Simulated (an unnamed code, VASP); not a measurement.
**P2Ru (Pnnm): VASP beside the unnamed code**

Aim: how closely do two programs agree when they are given the same cell, functional and k mesh? The cell is taken from a series of runs on this material, whose earlier steps may have relaxed, scaled, displaced or heated it; both programs get it as it stands.

Main program and level: unnamed code; plane waves, with VASP 6.6.1 beside it; PBE.

### Step 1. Set-up

Symmetry: Pnnm, No. 58, orthorhombic system. Conventional cell: a = 5.110 Å, b = 5.900 Å, c = 2.898 Å, α = 90.00°, β = 90.00°, γ = 90.00°. P has 1 P at 2.23 Å and 3 Ru at 2.36 to 2.37 Å nearest. Nearest to Ru lie 6 P at 2.36 to 2.37 Å. Farther neighbours are not listed.

### Step 2. The unnamed code: relaxation of cell and atoms, PBE

The unnamed code runs on its default PAW (the set named soft_2) files.

The relaxed volume is the usual yardstick between codes: in a stiff, nearly cubic crystal its relative difference is about their pressure difference at one cell divided by the bulk modulus.

Input file input.yaml:

```yaml
crystal:
  lattice:
    - [5.110121, 0.0, 0.0]
    - [0.0, 5.9002279, 0.0]
    - [0.0, 0.0, 2.8975234]
  atoms:
    - { symbol: P, position: [0.33767641, 0.87380843, 0.5] }
    - { symbol: P, position: [0.66232359, 0.12619157, 0.5] }
    - { symbol: P, position: [0.16232359, 0.37380843, 0.0] }
    - { symbol: P, position: [0.83767641, 0.62619157, 0.0] }
    - { symbol: Ru, position: [0.5, 0.5, 0.5] }
    - { symbol: Ru, position: [0.0, 0.0, 0.0] }
basis:
  ecutwfc: 420
  xc_grid: 2
hamiltonian:
  xc: pbe
kpoints:
  mp_grid: { grid: [5, 5, 9] }
scf:
  occupations: { method: fermi_dirac, width: 0.01 }
  max_iter: 150
output:
  forces: true
  stress: true
relax:
  f_tol: 0.01
  max_steps: 60
  cell: {}
checkpoint:
  write: "../pbe.run"
  compress: false
  write_wavefunctions: false
  write_every: 100000
```

On the command line:

```console
> dft run input.yaml --threads 1 --pin off --max-ram 2355MiB --backend cpu --events-out ev --progress --plain --runs-dir out
```

Numbers of over 12 decimals in the logs are rounded to 6 here.

The log of the run:

```text
Engine: dft, x86_64-unknown-linux-gnu
Pseudopotentials: kind: paw
Pseudopotential: P, paw, valence charge 5, recommended cutoff 420 eV (normal), P.paw
Pseudopotential: Ru, paw, valence charge 16, recommended cutoff 420 eV (normal), Ru.paw
Functional definition: PBE
  parameter kappa = 0.804
  parameter beta = 0.066725
  exchange = pbe_x(kappa = kappa, mu = beta*pi^2/3)
  correlation = pbe_c(beta = beta)
Crystal: 6 atoms, lattice volume = 87.363 Å³
Basis set: ecut = 420 eV, 1695 PW (Γ), exchange–correlation on 72×80×40 points (8 copies of the dense FFT grid, shifted against one another)
Bands: 32, of which v1, the nominal top of the filled ones, is band 26 counted from 1 (25 counted from 0)
Symmetry: 8 space group operations
Space group: Pnnm (ITA 58), of the structure as read, at distance tolerance 4.4e-5 Å
k-points: 45 of 225
Non-local potential: P, projectors of the file, l = 0: 2, l = 1: 2, l = 2: 2
Non-local potential: Ru, projectors of the file, l = 0: 3, l = 1: 2, l = 2: 2, l = 3: 1
PAW form: soft (Blöchl's): semilocal exchange-correlation on the pseudo side does not see the compensation charge
PAW one-centre angular grid: P, 110 points (default); XC on 64 Gauss nodes
PAW one-centre angular grid: Ru, 590 points (default); XC on 64 Gauss nodes
Initial density: superposition of atomic densities (neutral atoms: chi_scale 0, normalization atom), corrected by the library's trained network
Initial wavefunctions: pseudopotential atomic-orbital guess
Functional: x = pbe(κ = 0.804, μ = 0.219515), c = pbe(β = 0.066725)
SCF iter   1: F=—  HF=-14783.876961 eV  |F-HF|=—  |Δ(HF+E_count)|=         —  Δρ=5.46e-3  dr2=2.55e-2  ethr=1.77e-3  ⟨swp⟩=7.8  Hψ=6898  notcnv=0
preconditioner: auto → Resta (q_TF=auto, 2.502 Å⁻¹)  ε∞=10.7  [insulator: Δε(μ)=0.632 eV  Ē_g=7.642 eV  σ=0.010 eV  W_gap=1.00  n_scr=26 (ndim 8)  ℏωp=23.8 eV  f_vac=0.000  D(μ)=0.00/eV (n_scr^D=0)  ε∞_Penn≈10.7]
SCF iter   2: F=—  HF=-14783.874041 eV  |F-HF|=—  |Δ(HF+E_count)|=   2.92e-3  Δρ=2.45e-3  dr2=4.25e-3  ethr=4.90e-5  ⟨swp⟩=2.3  Hψ=2413  notcnv=0  defer=72
SCF iter   3: F=—  HF=-14783.873599 eV  |F-HF|=—  |Δ(HF+E_count)|=   4.42e-4  Δρ=4.33e-4  dr2=1.40e-4  ethr=8.17e-6  ⟨swp⟩=2.5  Hψ=2326  notcnv=0  defer=74
SCF iter   4: F=—  HF=-14783.873613 eV  |F-HF|=—  |Δ(HF+E_count)|=   1.41e-5  Δρ=9.50e-5  dr2=7.98e-6  ethr=2.70e-7  ⟨swp⟩=2.3  Hψ=2206  notcnv=0  defer=74
SCF iter   5: F=—  HF=-14783.873652 eV  |F-HF|=—  |Δ(HF+E_count)|=   3.89e-5  Δρ=2.22e-5  dr2=3.46e-7  ethr=1.54e-8  ⟨swp⟩=2.3  Hψ=2113  notcnv=0  defer=74
SCF iter   6: F=-14783.873652 eV  HF=-14783.873652 eV  |F-HF|=2.55e-9  |Δ(HF+E_count)|=   1.28e-7  Δρ=3.78e-6  dr2=9.45e-9  ethr=1.92e-10  ⟨swp⟩=4.1  Hψ=5040  notcnv=0
SCF 1 converged in 6 iterations: F = -14783.873652 eV  dr2 = 9.45e-9
  greatest PAW one-centre occupation: 0.998 electrons in one spin orbital (limit 2), on the Ru atom at site 4 (counted from 0), in its partial waves of l = 0
relax step   1: F+E_penalty+E_count = -14783.87365207 eV  Δ(F+E_penalty+E_count) = +0.000e0 eV  max|allowed force component| = 1.672e-1 eV/Å  Δτ_max = 0.0000 Å  P = +2.255 GPa  Ω = 87.363 Å³  (6 SCF iters, dr2 threshold 1.00e-7 eV, accepted)
[...]
relax step   3: F+E_penalty+E_count = -14783.88320484 eV  Δ(F+E_penalty+E_count) = -7.436e-4 eV  max|allowed force component| = 2.680e-2 eV/Å  Δτ_max = 0.0036 Å  P = -0.145 GPa  Ω = 88.356 Å³  energy of the carried Pulay correction = -3.081e-4 eV  (6 SCF iters, dr2 threshold 5.17e-7 eV, accepted)
[...]
relax step   4: F+E_penalty+E_count = -14783.88344257 eV  Δ(F+E_penalty+E_count) = -2.377e-4 eV  max|allowed force component| = 3.807e-4 eV/Å  Δτ_max = 0.0016 Å  P = -0.012 GPa  Ω = 88.274 Å³  energy of the carried Pulay correction = -2.829e-4 eV  (6 SCF iters, dr2 threshold 2.80e-7 eV, accepted)
[...]
relax step   5: F+E_penalty+E_count = -14783.88372779 eV  Δ(F+E_penalty+E_count) = -2.852e-4 eV  max|allowed force component| = 3.712e-4 eV/Å  Δτ_max = 0.0000 Å  P = -0.011 GPa  Ω = 88.274 Å³  stress off target by 3.35e-2 GPa  SCF on the basis re-selected at this cell (its energy is not comparable with the rows above)  (8 SCF iters)
basis re-selected at this cell: Δ(F+E_penalty+E_count) = -2.852e-4 eV, ΔP = +0.001 GPa vs the last step (what re-selecting the basis moved, of the pressure what is left beyond the Pulay correction that the steps carried, after the strain that the cell walked since its last selection, with what the two solves' SCF thresholds leave and, on support functions, any second-order correction that the steps lacked; it is no m [...]
SCF converged after 8 iterations
Free energy (F): -14783.883728 eV
Harris-Foulkes:  -14783.883728 eV  (|F-HF|=1.82e-12)
Internal energy: -14783.883728 eV  (E = F + TS)
E sigma→0 (E₀):  -14783.883728 eV
Fermi energy:    13.677391 eV
--- Per-component energies (eV) ---
  E_band       = -259.325341
  E_kinetic    = 1317.225799
  E_local      = -4247.996171  (includes V_loc(G=0)·N_el)
  E_nonlocal   = 818.273282
  E_hartree    = 1526.868601
  E_xc         = -631.198884
  E_vxc        = -727.359591  (∫ρ·V_xc dr)
  E_paw        = -9198.656078  (= ΣΔE_a)
  E_vpaw       = -473.205513  (= ΣTr[D̂ρ^β])
  E_aug_tail   = -0.000351  (compensation charges beyond the density's cutoff)
  E_ewald      = -4368.399927
  E_smearing   = -0.000000  (= −TS)
  E_closure    = 0.000000  (closes the sum)
  Σ components = -14783.883728   (vs F -14783.883728, Δ=0.00e0)
--- Forces (eV/Å), atoms counted from 1 ---
  atom   1  P      0.00014847    -0.00037122     0.00000000
  atom   2  P     -0.00014847     0.00037122    -0.00000000
  atom   3  P     -0.00014847    -0.00037122    -0.00000000
  atom   4  P      0.00014847     0.00037122     0.00000000
  atom   5  Ru    -0.00000000     0.00000000     0.00000000
  atom   6  Ru    -0.00000000    -0.00000000    -0.00000000
  max |Σ_I F_I| component: 8.67e-19 eV/Å
--- Stress (GPa, compression-positive) ---
       -0.033462      -0.000000       0.000000
       -0.000000      -0.027330       0.000000
        0.000000       0.000000       0.026796
  P = ⅓ Tr σ = -0.0113 GPa (-0.113 kbar)
--- Relaxed structure (4 steps of the walk, 4 accepted, 1 SCFs on fresh bases) ---
  F+E_penalty+E_count = -14783.88372779 eV   max|allowed force component| = 3.712e-4 eV/Å   (the final SCF, on the basis selected at the relaxed cell)
  cell:  # Å, volume = 88.2742 Å³
    - [5.141127, 0.0, 0.0]
    - [0.0, 5.921792, 0.0]
    - [0.0, 0.0, 2.899494]
  atoms:
    - { symbol: P, position: [0.337643, 0.872548, 0.500000] }
    - { symbol: P, position: [0.662357, 0.127452, 0.500000] }
    - { symbol: P, position: [0.162357, 0.372548, 0.0] }
    - { symbol: P, position: [0.837643, 0.627452, 0.0] }
    - { symbol: Ru, position: [0.5, 0.500000, 0.500000] }
    - { symbol: Ru, position: [0, 0.0, 0.0] }
```

It took 52 s on 1 thread of AMD EPYC 7R13 (Zen 3), shared host; peak memory 0.47 GiB.

Reading the cycles: dr2 is the Hartree energy of the density residual (eV), the measure of convergence; HF is the Harris–Foulkes estimate of the energy, which meets the free energy F at convergence.

### Step 3. VASP: relaxation of cell and atoms, PBE

The same cell, functional, mesh and smearing now go to VASP, with its own data sets.

Lines of VASP's logs that name or quote its potential files are left out.

Input file INCAR:

```
SYSTEM = P2Ru
PREC = Accurate
ENCUT = 500
EDIFF = 1E-07
NELM = 120
ISMEAR = -1
SIGMA = 0.01
LREAL = .FALSE.
ALGO = Normal
GGA = PE
NBANDS = 30
LASPH = .TRUE.
LORBIT = 11
LWAVE = .FALSE.
LCHARG = .FALSE.
ISIF = 3
IBRION = 2
NSW = 80
EDIFFG = -0.005
GGA_COMPAT = .FALSE.
NELMIN = 4
EFERMI = MIDGAP
KPAR = 2
```

Input file POSCAR:

```
P2Ru
1.0
    5.1101210000      0.0000000000      0.0000000000
    0.0000000000      5.9002280000      0.0000000000
    0.0000000000      0.0000000000      2.8975230000
P Ru
4 2
Direct
    0.3376763486      0.8738084359      0.5000001726
    0.6623236514      0.1261915641      0.5000001726
    0.1623235536      0.3738084359      0.0000000000
    0.8376764464      0.6261915641      0.0000000000
    0.5000000978      0.5000000000      0.5000001726
    0.0000000000      0.0000000000      0.0000000000
```

Input file KPOINTS:

```
Automatic mesh
0
Gamma
5 5 9
0 0 0
```

PAW data sets: P and Ru_pv (PBE family, release 64).

On the command line:

```console
> mpirun -np 2 vasp_std
```

The log of the run:

```text
[banner, memory and clock lines left out]
running    2 mpi-ranks, on    1 nodes
 distrk:  each k-point on    1 cores,    2 groups
 distr:  one band on    1 cores,    1 groups

 POSCAR found type information on POSCAR P Ru
 POSCAR found :  2 types and       6 ions
 LDA part: xc-table for (Slater+PW92), standard interpolation
 POSCAR, INCAR and KPOINTS ok, starting setup
 FFT: planning ... GRIDC
 FFT: planning ... GRID_SOFT
 FFT: planning ... GRID
 WAVECAR not read
 entering main loop
       N       E                     dE             d eps       ncg     rms          rms(c)
DAV:   1     0.378872650597E+03    0.37887E+03   -0.25267E+04  2940   0.149E+03
DAV:   2    -0.246927585440E+02   -0.40357E+03   -0.38744E+03  3000   0.390E+02
DAV:   3    -0.448658971606E+02   -0.20173E+02   -0.19623E+02  3416   0.783E+01
DAV:   4    -0.452551451515E+02   -0.38925E+00   -0.38777E+00  3162   0.108E+01
DAV:   5    -0.452656222644E+02   -0.10477E-01   -0.10473E-01  3370   0.174E+00    0.243E+01
DAV:   6    -0.443825462082E+02    0.88308E+00   -0.11543E+01  3246   0.256E+01    0.748E+00
DAV:   7    -0.438654568760E+02    0.51709E+00   -0.39865E+00  3156   0.161E+01    0.766E+00
DAV:   8    -0.437282858965E+02    0.13717E+00   -0.49317E-01  3084   0.549E+00    0.913E-01
DAV:   9    -0.437260118457E+02    0.22741E-02   -0.43008E-02  3454   0.124E+00    0.335E-01
DAV:  10    -0.437259553354E+02    0.56510E-04   -0.40698E-03  3182   0.454E-01    0.135E-01
DAV:  11    -0.437259522431E+02    0.30923E-05   -0.39839E-04  3228   0.151E-01    0.436E-02
DAV:  12    -0.437259553775E+02   -0.31344E-05   -0.55733E-05  3146   0.550E-02    0.212E-02
DAV:  13    -0.437259521339E+02    0.32436E-05   -0.13287E-05  3146   0.276E-02    0.554E-03
DAV:  14    -0.437259519363E+02    0.19753E-06   -0.12402E-06  3468   0.566E-03    0.304E-03
DAV:  15    -0.437259516759E+02    0.26040E-06   -0.18354E-07  2262   0.312E-03    0.119E-03
DAV:  16    -0.437259516562E+02    0.19722E-07   -0.46367E-08  1812   0.103E-03
   1 F= -.43725952E+02 E0= -.43725952E+02  d E =-.437260E+02
[...]
2 F= -.43717609E+02 E0= -.43717609E+02  d E =0.834292E-02
[...]
3 F= -.43733254E+02 E0= -.43733254E+02  d E =-.730280E-02
[...]
4 F= -.43734022E+02 E0= -.43734022E+02  d E =-.768029E-03
[...]
5 F= -.43734023E+02 E0= -.43734023E+02  d E =-.768921E-03
[...]
6 F= -.43734041E+02 E0= -.43734041E+02  d E =-.177231E-04
[...]
7 F= -.43734042E+02 E0= -.43734042E+02  d E =-.188906E-04
 curvature:  -0.37 expect dE=-0.349E-05 dE for cont linesearch -0.174E-08
 trial: gam= 0.18542 g(F)=  0.658E-05 g(S)=  0.288E-05 ort =-0.509E-06 (trialstep = 0.853E+00)
 search vector abs. value=  0.112E-04
 bond charge predicted
       N       E                     dE             d eps       ncg     rms          rms(c)
DAV:   1    -0.437340495861E+02   -0.72658E-05   -0.33990E-04  2922   0.110E-01    0.195E-02
DAV:   2    -0.437340477007E+02    0.18853E-05   -0.21976E-05  3166   0.319E-02    0.667E-03
DAV:   3    -0.437340466826E+02    0.10181E-05   -0.28486E-06  3160   0.133E-02    0.535E-03
DAV:   4    -0.437340463495E+02    0.33305E-06   -0.11565E-06  3060   0.740E-03    0.133E-03
DAV:   5    -0.437340462481E+02    0.10142E-06   -0.67453E-08  1596   0.154E-03    0.776E-04
DAV:   6    -0.437340461623E+02    0.85824E-07   -0.20794E-08  1476   0.939E-04
   8 F= -.43734046E+02 E0= -.43734046E+02  d E =-.389277E-05
 trial-energy change:   -0.000004  1 .order   -0.000004   -0.000008   -0.000000
 step:   0.8668(harm=  0.8668)  dis= 0.00027  next Energy=   -43.734046 (dE=-0.406E-05)
 reached required accuracy - stopping structural energy minimisation
```

Parts of OUTCAR (step 3):

```text
ion  position               nearest neighbor table
   1  0.338  0.874  0.500-   2 2.23   5 2.36   6 2.37   6 2.37
   2  0.662  0.126  0.500-   1 2.23   5 2.36   6 2.37   6 2.37
   3  0.162  0.374  0.000-   4 2.23   6 2.36   5 2.37   5 2.37
   4  0.838  0.626  0.000-   3 2.23   6 2.36   5 2.37   5 2.37
   5  0.500  0.500  0.500-   2 2.36   1 2.36   4 2.37   4 2.37   3 2.37   3 2.37
   6  0.000  0.000  0.000-   3 2.36   4 2.36   1 2.37   2 2.37   1 2.37   2 2.37

  LATTYP: Found a simple orthorhombic cell.
 ALAT       =     2.8975230000
 B/A-ratio  =     1.7636170619
 C/A-ratio  =     2.0363006609

 Subroutine GETGRP returns: Found  8 space group operations
 (whereof  4 operations were pure point group operations)

The static configuration has the point symmetry C_2h.
 The point group associated with its full space group is D_2h.

 Found     45 irreducible k-points:

   k-points           NKPTS =     45   k-points in BZ     NKDIM =     45   number of bands    NBANDS=     30

   dimension x,y,z NGX =    40 NGY =   48 NGZ =   24
   dimension x,y,z NGXF=    80 NGYF=   96 NGZF=   48

   ENCUT  =  500.0 eV  36.75 Ry    6.06 a.u.   9.32 10.76  5.28*2*pi/ulx,y,z

   NELECT =      48.0000    total number of electrons

 k-points in reciprocal lattice and weights: Automatic mesh
   0.00000000  0.00000000  0.00000000       0.004
   0.20000000  0.00000000  0.00000000       0.009
   0.40000000  0.00000000  0.00000000       0.009
   0.00000000  0.20000000  0.00000000       0.009
   0.20000000  0.20000000  0.00000000       0.018
   0.40000000  0.20000000  0.00000000       0.018
   0.00000000  0.40000000  0.00000000       0.009
   0.20000000  0.40000000  0.00000000       0.018
   0.40000000  0.40000000  0.00000000       0.018
[...]
0.20000000  0.40000000  0.44444444       0.036
   0.40000000  0.40000000  0.44444444       0.036

 average (electrostatic) potential at core
       1 -79.2768       2 -79.2768       3 -79.2768       4 -79.2768       5 -70.0189
       6 -70.0189

 E-fermi :   9.4916

 k-point     1 :       0.0000    0.0000    0.0000
  band No.  band energies     occupation
    ...
     20       7.3471      2.00000
     21       8.1951      2.00000
     22       8.5800      2.00000
     23       8.7979      2.00000
     24       9.0553      2.00000
     25      10.8194      0.00000
     26      12.3247      0.00000
     27      12.7466      0.00000
     28      13.2927      0.00000
     29      14.0460      0.00000
    ...

 k-point     2 :       0.2000    0.0000    0.0000
  band No.  band energies     occupation
    ...
     20       7.4249      2.00000
     21       8.3407      2.00000
     22       8.5443      2.00000
     23       8.7492      2.00000
     24       9.0003      2.00000
     25      11.2956      0.00000
     26      12.4960      0.00000
     27      12.6797      0.00000
     28      13.5972      0.00000
     29      13.7440      0.00000
    ...

 k-point     3 :       0.4000    0.0000    0.0000
  band No.  band energies     occupation
    ...
     20       7.9515      2.00000
     21       8.3037      2.00000
     22       8.4728      2.00000
     23       8.7607      2.00000
     24       8.8739      2.00000
     25      12.4304      0.00000
     26      12.7174      0.00000
     27      13.4851      0.00000
     28      13.5451      0.00000
     29      14.0435      0.00000
    ...

  Total       -0.0083938     -0.0084353     -0.0036797     -0.0000000      0.0000000      0.0000000
  in kB       -0.1525439     -0.1532983     -0.0668724     -0.0000000      0.0000000      0.0000000
  external PRESSURE =      -0.1242382 kB  Pullay stress =       0.0000000 kB

  energy-cutoff  :      500.00
  volume of cell :       88.16
      direct lattice vectors                 reciprocal lattice vectors
     5.137535167 -0.000000000  0.000000000     0.194645870 -0.000000000  0.000000000
     0.000000000  5.919895619  0.000000000     0.000000000  0.168921897  0.000000000
     0.000000000  0.000000000  2.898718655     0.000000000  0.000000000  0.344980013

 POSITION                                       TOTAL-FORCE (eV/Angst)
 -----------------------------------------------------------------------------------
      1.73546      5.16596      1.44936         0.000177     -0.000017      0.000000
      3.40207      0.75394      1.44936        -0.000177      0.000017      0.000000
      0.83330      2.20601      0.00000        -0.000177     -0.000017      0.000000
      4.30423      3.71388      0.00000         0.000177      0.000017      0.000000
      2.56877      2.95995      1.44936         0.000000      0.000000      0.000000
      0.00000     -0.00000      0.00000        -0.000000      0.000000      0.000000
 -----------------------------------------------------------------------------------
    total drift:                               -0.000606      0.000005     -0.000729

  FREE ENERGIE OF THE ION-ELECTRON SYSTEM (eV)
  ---------------------------------------------------
  free  energy   TOTEN  =       -43.7340461623 eV

  energy  without entropy=      -43.7340461623  energy(sigma->0) =      -43.73404616

 reached required accuracy - stopping structural energy minimisation

 total charge
# of ion       s       p       d       tot
------------------------------------------
    1        1.049   1.389   0.000   2.439
    2        1.049   1.389   0.000   2.439
    3        1.049   1.389   0.000   2.439
    4        1.049   1.389   0.000   2.439
    5        0.363   6.359   6.124  12.846
    6        0.363   6.359   6.124  12.846
--------------------------------------------------
tot          4.923  18.276  12.248  35.447

[... 3 further parts left out ...]
```

CONTCAR:

```
P2Ru
   1.00000000000000
     5.1375351670005367   -0.0000000000000000    0.0000000000000000
     0.0000000000000000    5.9198956185974589    0.0000000000000000
     0.0000000000000000    0.0000000000000000    2.8987186550037247
  P               Ru
     4     2
Direct
     0.3378006432275996    0.8726437811853693    0.5000001725999965
     0.6621993567724005    0.1273562188146308    0.5000001725999965
     0.1621992589723959    0.3726437811853692    0.0000000000000000
     0.8378007410276040    0.6273562188146307    0.0000000000000000
     0.5000000977999974    0.5000000000000000    0.5000001725999965
     0.0000000000000000    0.0000000000000000    0.0000000000000000
```

### Step 4. Differences

Known differences besides the potentials themselves: the data sets hold 52 valence electrons in the unnamed code (on its default PAW (the set named soft_2) files) and 48 in VASP; the cutoff is 420 eV in the unnamed code and 500 eV in VASP; the unnamed code adds a Pulay correction to the stress that steers its cell, VASP none. Total energies have different zeros and are not compared.

Compared:

```csv
quantity,unnamed code,VASP,difference
volume (Å³),88.27,88.16,+0.13 %
"edge a after relaxation, in the typed setting (Å)",5.141,5.138,+0.07 %
"edge b after relaxation, in the typed setting (Å)",5.922,5.920,+0.03 %
"edge c after relaxation, in the typed setting (Å)",2.900,2.899,+0.03 %
```

### Step 5. What came out

* difference in volume (relaxation of cell and atoms, PBE): 0.13 %

**Reading.** The difference in volume is 0.13 % (relaxation of cell and atoms, PBE), within the 1.2 % picked in this series as the mark of a large difference, as far as the stopping tolerances let one tell. The data sets hold unlike numbers of valence electrons (52 in the unnamed code and 48 in VASP), so part of the differences may come from the potentials. How closely two codes agree says nothing of how well the functional describes the real material.

[Lines on the potential files, build, host, timing and source positions are cut from VASP's logs without a mark.]

[Logs are printed without paths, hosts, clocks, repeated set-up lines and the standing remarks that a program may print on its own settings, such as how far it seeks lower states.]

[Hosts, paths, dates, database ids (printed as entryN), source tags and the programs' standing remarks are cut or masked in the printed files.]

[VASP runs that did not converge can be left out without a line of their own.]
